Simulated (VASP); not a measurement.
# BaFeO3 (Pm-3m) in VASP: notebook

One crystal, BaFeO3, is run at these levels: PBEsol; tasks: single point, relaxation of cell and atoms.

All numbers are computed with VASP 6.6.1; they aren't measurements. Logs are shortened: lines on timing, memory, paths and dates and some standing lists are left out, and cuts for length are marked.

### 1 The structure

It takes space group Pm-3m (No. 221, cubic). Conventional cell: a = 4.020 Å, b = 4.020 Å, c = 4.020 Å, α = 90.00°, β = 90.00°, γ = 90.00°. Around Ba (site symmetry m-3m) lie 12 O at 2.84 Å. Around Fe (site symmetry m-3m) lie 6 O at 2.01 Å. Around O (site symmetry 4/mmm) lie 2 Fe at 2.01 Å.

### 2 Single point, PBEsol, collinear spin, typed start

Contents of INCAR:

```
PREC = Accurate ; ENCUT = 520
EDIFF = 1E-6 ; ISMEAR = 0
SIGMA = 0.1 ; LREAL = False
LASPH = True ; NELM = 150
ALGO = Normal ; ISIF = 2
LWAVE = False ; LCHARG = False
ISPIN = 2 ; MAGMOM = 0 4 0 0 0
LORBIT = 11 ; LMAXMIX = 4
GGA = PS ; NBANDS = 30
```

Contents of KPOINTS:

```
regular mesh
0
Gamma
  4 4 4
```

Contents of POSCAR:

```
BaFeO3
1.0
    4.0200000000      0.0000000000      0.0000000000
    0.0000000000      4.0200000000      0.0000000000
    0.0000000000      0.0000000000      4.0200000000
Ba Fe O
1 1 3
Direct
    0.0000000000      0.0000000000      0.0000000000
    0.5000000000      0.5000000000      0.5000000000
    0.5000000000      0.5000000000      0.0000000000
    0.0000000000      0.5000000000      0.5000000000
    0.5000000000      0.0000000000      0.5000000000
```

Potentials or basis: VASP PAW PBE potentials, release 64 (Ba_sv, Fe, O).

The run is started by

```sh
> cat potpaw_PBE.64/Ba_sv/POTCAR potpaw_PBE.64/Fe/POTCAR potpaw_PBE.64/O/POTCAR > POTCAR
> mpirun -np 1 vasp_std > vasp.out
```

OUTCAR:

```text
PREC = Accurate
   ENCUT = 520
   EDIFF = 1E-6
   ISMEAR = 0
   LREAL = False
   LASPH = True
   NELM = 150
   ISIF = 2
   ISPIN = 2
   LORBIT = 11
   GGA = PS

 ion  position               nearest neighbor table
   1  0.000  0.000  0.000-   3 2.84   4 2.84   5 2.84   4 2.84   5 2.84   3 2.84   4 2.84   4 2.84
                             3 2.84   5 2.84   5 2.84   3 2.84   2 3.48   2 3.48   2 3.48   2 3.48
   2  0.500  0.500  0.500-   3 2.01   4 2.01   5 2.01   3 2.01   5 2.01   4 2.01   1 3.48   1 3.48
                             1 3.48   1 3.48   1 3.48   1 3.48   1 3.48   1 3.48
   3  0.500  0.500  0.000-   2 2.01   2 2.01   1 2.84   1 2.84   1 2.84   1 2.84
   4  0.000  0.500  0.500-   2 2.01   2 2.01   1 2.84   1 2.84   1 2.84   1 2.84
   5  0.500  0.000  0.500-   2 2.01   2 2.01   1 2.84   1 2.84   1 2.84   1 2.84

  LATTYP: Found a simple cubic cell.
 ALAT       =     4.0200000000

  Lattice vectors:

 A1 = (   4.0200000000,   0.0000000000,   0.0000000000)
 A2 = (   0.0000000000,   4.0200000000,   0.0000000000)
 A3 = (   0.0000000000,   0.0000000000,   4.0200000000)

Analysis of symmetry for initial positions (statically):
=====================================================================
 Subroutine PRICEL returns:
 Original cell was already a primitive cell.

 Routine SETGRP: Setting up the symmetry group for a
 simple cubic supercell.

 Subroutine GETGRP returns: Found 48 space group operations
 (whereof 48 operations were pure point group operations)
 out of a pool of 48 trial point group operations.

The static configuration has the point symmetry O_h .

Analysis of symmetry for dynamics (positions and initial velocities):
=====================================================================
 Subroutine PRICEL returns:
 Original cell was already a primitive cell.

 Routine SETGRP: Setting up the symmetry group for a
 simple cubic supercell.

 Subroutine GETGRP returns: Found 48 space group operations
 (whereof 48 operations were pure point group operations)
 out of a pool of 48 trial point group operations.

The dynamic configuration has the point symmetry O_h .

Analysis of structural, dynamic, and magnetic symmetry:
=====================================================================
 Subroutine PRICEL returns:
 Original cell was already a primitive cell.

 Routine SETGRP: Setting up the symmetry group for a
 simple cubic supercell.

 Subroutine GETGRP returns: Found 48 space group operations
 (whereof 48 operations were pure point group operations)
 out of a pool of 48 trial point group operations.

The overall configuration has the point symmetry O_h .

[... 122 lines left out ...]
  energy-cutoff  :      520.00
  volume of cell :       64.96
 maximum number of plane-waves:      1763
 NGX is ok and might be reduce to    30
   NGX = 15   NGY = 15   NGZ = 15

 number of electron      35.9999989 magnetization       3.5558675

 Free energy of the ion-electron system (eV)
  ---------------------------------------------------
  ext. energy  EPLUGINS =         0.00000000
  ---------------------------------------------------
  free energy    TOTEN  =       -36.31539268 eV

  energy without entropy =      -36.30588834  energy(sigma->0) =      -36.31064051

 E-fermi :   3.0167     XC(G=0): -11.3350

 val. band max:        2.6560209030   @ k =   0.5000   0.0000   0.0000
 cond. band min:       3.0727502492   @ k =   0.5000   0.2500   0.2500
 fundamental gap:      0.4167293462
 Fermi energy:         3.0167207907

 spin component 1

 k-point     1 :       0.0000    0.0000    0.0000
  band No.  band energies     occupation
      1     -22.3752      1.00000
      2     -14.9597      1.00000
      3     -13.9537      1.00000
      4     -13.9537      1.00000
      5      -7.5635      1.00000
      6      -7.5635      1.00000
[... 319 lines left out ...]
     29      17.0544      0.00000
     30      17.0544      0.00000
 Fermi energy:         3.0167207907

 spin component 2

 k-point     1 :       0.0000    0.0000    0.0000
  band No.  band energies     occupation
      1     -22.3580      1.00000
      2     -14.7072      1.00000
      3     -13.6627      1.00000
      4     -13.6627      1.00000
      5      -7.5352      1.00000
      6      -7.5352      1.00000
[... 319 lines left out ...]
     29      17.2483      0.00000
     30      17.2483      0.00000

------------------------ aborting loop because EDIFF is reached ----------------------------------------

  FORCE on cell =-STRESS in cart. coord.  units (eV):
  Direction    XX          YY          ZZ          XY          YZ          ZX
  --------------------------------------------------------------------------------------
  -------------------------------------------------------------------------------------
  Total       -4.7188146     -4.7188146     -4.7188146      0.0000000      0.0000000      0.0000000
  in kB     -116.3765125   -116.3765125   -116.3765125      0.0000000      0.0000000      0.0000000
  external PRESSURE =    -116.3765125 kB  Pullay stress =       0.0000000 kB

 VOLUME and BASIS-vectors are now :
 -----------------------------------------------------------------------------
  energy-cutoff  :      520.00
  volume of cell :       64.96
      direct lattice vectors                 reciprocal lattice vectors
     4.020000000  0.000000000  0.000000000     0.248756219  0.000000000  0.000000000
     0.000000000  4.020000000  0.000000000     0.000000000  0.248756219  0.000000000
     0.000000000  0.000000000  4.020000000     0.000000000  0.000000000  0.248756219

 POSITION                                       TOTAL-FORCE (eV/Angst)
 -----------------------------------------------------------------------------------
      0.00000      0.00000      0.00000         0.000000      0.000000      0.000000
      2.01000      2.01000      2.01000         0.000000      0.000000      0.000000
      2.01000      2.01000      0.00000         0.000000      0.000000      0.000000
      0.00000      2.01000      2.01000         0.000000      0.000000      0.000000
      2.01000      0.00000      2.01000         0.000000      0.000000      0.000000
 -----------------------------------------------------------------------------------
    total drift:                                0.000000      0.000000     -0.000000

  FREE ENERGIE OF THE ION-ELECTRON SYSTEM (eV)
  ---------------------------------------------------
  free  energy   TOTEN  =       -36.3153926797 eV

  energy  without entropy=      -36.3058883353  energy(sigma->0) =      -36.31064051

 total charge

# of ion       s       p       d       tot
------------------------------------------
    1        2.000   5.626   0.310   7.937
    2        0.373   0.533   5.919   6.825
    3        1.564   3.349   0.000   4.913
    4        1.564   3.349   0.000   4.913
    5        1.564   3.349   0.000   4.913
--------------------------------------------------
tot          7.064  16.207   6.230  29.501

 magnetization (x)

# of ion       s       p       d       tot
------------------------------------------
    1        0.002   0.009   0.006   0.017
    2        0.026   0.008   2.931   2.965
    3        0.010   0.126   0.000   0.136
    4        0.010   0.126   0.000   0.136
    5        0.010   0.126   0.000   0.136
--------------------------------------------------
tot          0.058   0.394   2.938   3.390
```

Wall time 23 s (1 thread of Intel Xeon 6975P-C (Granite Rapids), shared host); peak memory 0.2 GiB.

Results:

```
Free energy                                           : -36.3154 eV
Pressure                                              : -11.6 GPa
Band gap on the k mesh                                : none (metal or under the smearing width)
Net moment                                            : 3.56 μB per cell
Site moments                                          : Ba +0.02; Fe +2.96; O +0.14 μB
Valence electrons inside the program's atomic spheres : Ba 7.94; Fe 6.83; O 4.91
```

Caveat: the k mesh is coarse (spacing up to 0.39 Å⁻¹), so the values aren't converged; the PAW data sets were made with another functional, which shifts forces and pressure a little; a cell with one magnetic atom can't hold antiferromagnetic order, which such compounds often take; semilocal functionals often make such compounds metallic where correlation or magnetic order opens a gap, which also shifts bond lengths.

### 3 Single point, PBEsol, collinear spin, typed start

This run uses another cell than the first one, of 11.72 Å³/atom, 0.902 times its volume.

Contents of INCAR:

```
PREC = Accurate
ENCUT = 520
EDIFF = 1E-6
ISMEAR = 0
SIGMA = 0.1
LREAL = F
LASPH = T
NELM = 150
ALGO = Normal
ISIF = 2
LWAVE = F
LCHARG = F
ISPIN = 2
MAGMOM = 0 3.15 0.16 0.16 0.16
LORBIT = 11
LMAXMIX = 4
GGA = PS
NBANDS = 30
```

Contents of KPOINTS:

```
regular mesh
0
Gamma
  6 6 6
```

POSCAR, as its differences from that of step 2:

```diff
@@ -2,5 +2,5 @@
 1.0
-    4.0200000000      0.0000000000      0.0000000000
-    0.0000000000      4.0200000000      0.0000000000
-    0.0000000000      0.0000000000      4.0200000000
+    3.8846583513      0.0000000000      0.0000000000
+    0.0000000000      3.8846583513      0.0000000000
+    0.0000000000      0.0000000000      3.8846583513
 Ba Fe O
```

Potentials or basis: VASP PAW PBE potentials, release 64 (Ba_sv, Fe, O).

The run is started by

```sh
> cat potpaw_PBE.64/Ba_sv/POTCAR potpaw_PBE.64/Fe/POTCAR potpaw_PBE.64/O/POTCAR > POTCAR
> mpirun -np 1 vasp_std > vasp.out
```

OUTCAR:

```text
PREC = Accurate
   ENCUT = 520
   EDIFF = 1E-6
   ISMEAR = 0
   LREAL = F
   LASPH = T
   NELM = 150
   ISIF = 2
   ISPIN = 2
   LORBIT = 11
   GGA = PS

 ion  position               nearest neighbor table
   1  0.000  0.000  0.000-   3 2.75   4 2.75   5 2.75   4 2.75   5 2.75   3 2.75   4 2.75   4 2.75
                             3 2.75   5 2.75   5 2.75   3 2.75   2 3.36   2 3.36   2 3.36   2 3.36
   2  0.500  0.500  0.500-   3 1.94   4 1.94   5 1.94   3 1.94   5 1.94   4 1.94   1 3.36   1 3.36
                             1 3.36   1 3.36   1 3.36   1 3.36   1 3.36   1 3.36
   3  0.500  0.500  0.000-   2 1.94   2 1.94   1 2.75   1 2.75   1 2.75   1 2.75
   4  0.000  0.500  0.500-   2 1.94   2 1.94   1 2.75   1 2.75   1 2.75   1 2.75
   5  0.500  0.000  0.500-   2 1.94   2 1.94   1 2.75   1 2.75   1 2.75   1 2.75

  LATTYP: Found a simple cubic cell.
 ALAT       =     3.8846583513

  Lattice vectors:

 A1 = (   3.8846583513,   0.0000000000,   0.0000000000)
 A2 = (   0.0000000000,   3.8846583513,   0.0000000000)
 A3 = (   0.0000000000,   0.0000000000,   3.8846583513)

Analysis of symmetry for initial positions (statically):
=====================================================================
 Subroutine PRICEL returns:
[... 1526 lines left out ...]
  Total        0.9567207      0.9567207      0.9567207     -0.0000000      0.0000000     -0.0000000
  in kB       26.1479265     26.1479265     26.1479265     -0.0000000      0.0000000     -0.0000000
  external PRESSURE =      26.1479265 kB  Pullay stress =       0.0000000 kB

 VOLUME and BASIS-vectors are now :
 -----------------------------------------------------------------------------
  energy-cutoff  :      520.00
  volume of cell :       58.62
      direct lattice vectors                 reciprocal lattice vectors
     3.884658351  0.000000000  0.000000000     0.257422895  0.000000000  0.000000000
     0.000000000  3.884658351  0.000000000     0.000000000  0.257422895  0.000000000
     0.000000000  0.000000000  3.884658351     0.000000000  0.000000000  0.257422895

 POSITION                                       TOTAL-FORCE (eV/Angst)
 -----------------------------------------------------------------------------------
      0.00000      0.00000      0.00000         0.000000      0.000000      0.000000
      1.94233      1.94233      1.94233         0.000000      0.000000      0.000000
      1.94233      1.94233      0.00000         0.000000      0.000000      0.000000
      0.00000      1.94233      1.94233         0.000000      0.000000      0.000000
      1.94233      0.00000      1.94233         0.000000      0.000000      0.000000
 -----------------------------------------------------------------------------------
    total drift:                                0.000000      0.000000     -0.000000

  FREE ENERGIE OF THE ION-ELECTRON SYSTEM (eV)
  ---------------------------------------------------
  free  energy   TOTEN  =       -36.4256246947 eV

  energy  without entropy=      -36.4122930244  energy(sigma->0) =      -36.41895886

 total charge

# of ion       s       p       d       tot
------------------------------------------
    1        2.009   5.643   0.388   8.039
    2        0.410   0.650   6.024   7.083
    3        1.564   3.401   0.000   4.965
    4        1.564   3.401   0.000   4.965
    5        1.564   3.401   0.000   4.965
--------------------------------------------------
tot          7.111  16.494   6.411  30.016

 magnetization (x)

# of ion       s       p       d       tot
------------------------------------------
    1        0.002   0.015   0.008   0.025
    2        0.014   0.012   2.754   2.779
    3        0.010   0.156   0.000   0.166
    4        0.010   0.156   0.000   0.166
    5        0.010   0.156   0.000   0.166
--------------------------------------------------
tot          0.045   0.495   2.762   3.302
```

OSZICAR:

```text
N       E                     dE             d eps       ncg     rms          rms(c)
DAV:   1     0.299654374681E+03    0.29965E+03   -0.17070E+04  2400   0.126E+03
DAV:   2    -0.205836202407E+02   -0.32024E+03   -0.29207E+03  2614   0.324E+02
DAV:   3    -0.477556036705E+02   -0.27172E+02   -0.26487E+02  2958   0.106E+02
DAV:   4    -0.484564937656E+02   -0.70089E+00   -0.69837E+00  3166   0.165E+01
DAV:   5    -0.484716790288E+02   -0.15185E-01   -0.15181E-01  2946   0.203E+00    0.294E+01
DAV:   6    -0.524970347556E+02   -0.40254E+01   -0.57487E+01  3154   0.930E+01    0.676E+01
DAV:   7    -0.371420011901E+02    0.15355E+02   -0.38744E+01  2658   0.116E+02    0.117E+01
DAV:   8    -0.363835356645E+02    0.75847E+00   -0.32664E+00  3566   0.230E+01    0.407E+00
DAV:   9    -0.364290613798E+02   -0.45526E-01   -0.25884E-01  3264   0.354E+00    0.256E+00
DAV:  10    -0.364269349155E+02    0.21265E-02   -0.90929E-03  3362   0.146E+00    0.978E-01
DAV:  11    -0.364260922648E+02    0.84265E-03   -0.46754E-03  3676   0.149E+00    0.613E-01
DAV:  12    -0.364256546034E+02    0.43766E-03   -0.28414E-03  3282   0.808E-01    0.407E-01
DAV:  13    -0.364255819265E+02    0.72677E-04   -0.69321E-04  3254   0.546E-01    0.198E-01
DAV:  14    -0.364256305988E+02   -0.48672E-04   -0.11594E-04  3264   0.171E-01    0.862E-02
DAV:  15    -0.364256246780E+02    0.59209E-05   -0.17954E-05  3222   0.741E-02    0.465E-02
DAV:  16    -0.364256246947E+02   -0.16692E-07   -0.50361E-06  2760   0.244E-02
   1 F= -.36425625E+02 E0= -.36418959E+02  d E =-.133317E-01  mag=     3.4792
```

stdout:

```text
POSCAR found type information on POSCAR BaFeO
 POSCAR found :  3 types and       5 ions
 scaLAPACK will be used
 -----------------------------------------------------------------------------
|                                                                             |
|                                                                             |
|     You enforced a specific xc type in the INCAR file but a different       |
|     I HOPE YOU KNOW WHAT YOU ARE DOING!                                     |
|                                                                             |
 -----------------------------------------------------------------------------

 LDA part: xc-table for (Slater+PW92), standard interpolation
 POSCAR, INCAR and KPOINTS ok, starting setup
 FFT: planning ... GRIDC
 FFT: planning ... GRID_SOFT
 FFT: planning ... GRID
 WAVECAR not read
 entering main loop
```

Run time: 36 s. Hardware: 1 thread of Intel Xeon 6975P-C (Granite Rapids), shared host; peak memory 0.22 GiB.

Results:

```
Free energy                                           : -36.4256 eV
Pressure                                              : 2.6 GPa
Band gap on the k mesh                                : none (metal or under the smearing width)
Net moment                                            : 3.48 μB per cell
Site moments                                          : Ba +0.03; Fe +2.78; O +0.17 μB
Valence electrons inside the program's atomic spheres : Ba 8.04; Fe 7.08; O 4.96
```

Caveat: the PAW data sets were made with another functional, which shifts forces and pressure a little; a cell with one magnetic atom can't hold antiferromagnetic order, which such compounds often take; semilocal functionals often make such compounds metallic where correlation or magnetic order opens a gap, which also shifts bond lengths.

(Continued in part 2 of 2.)
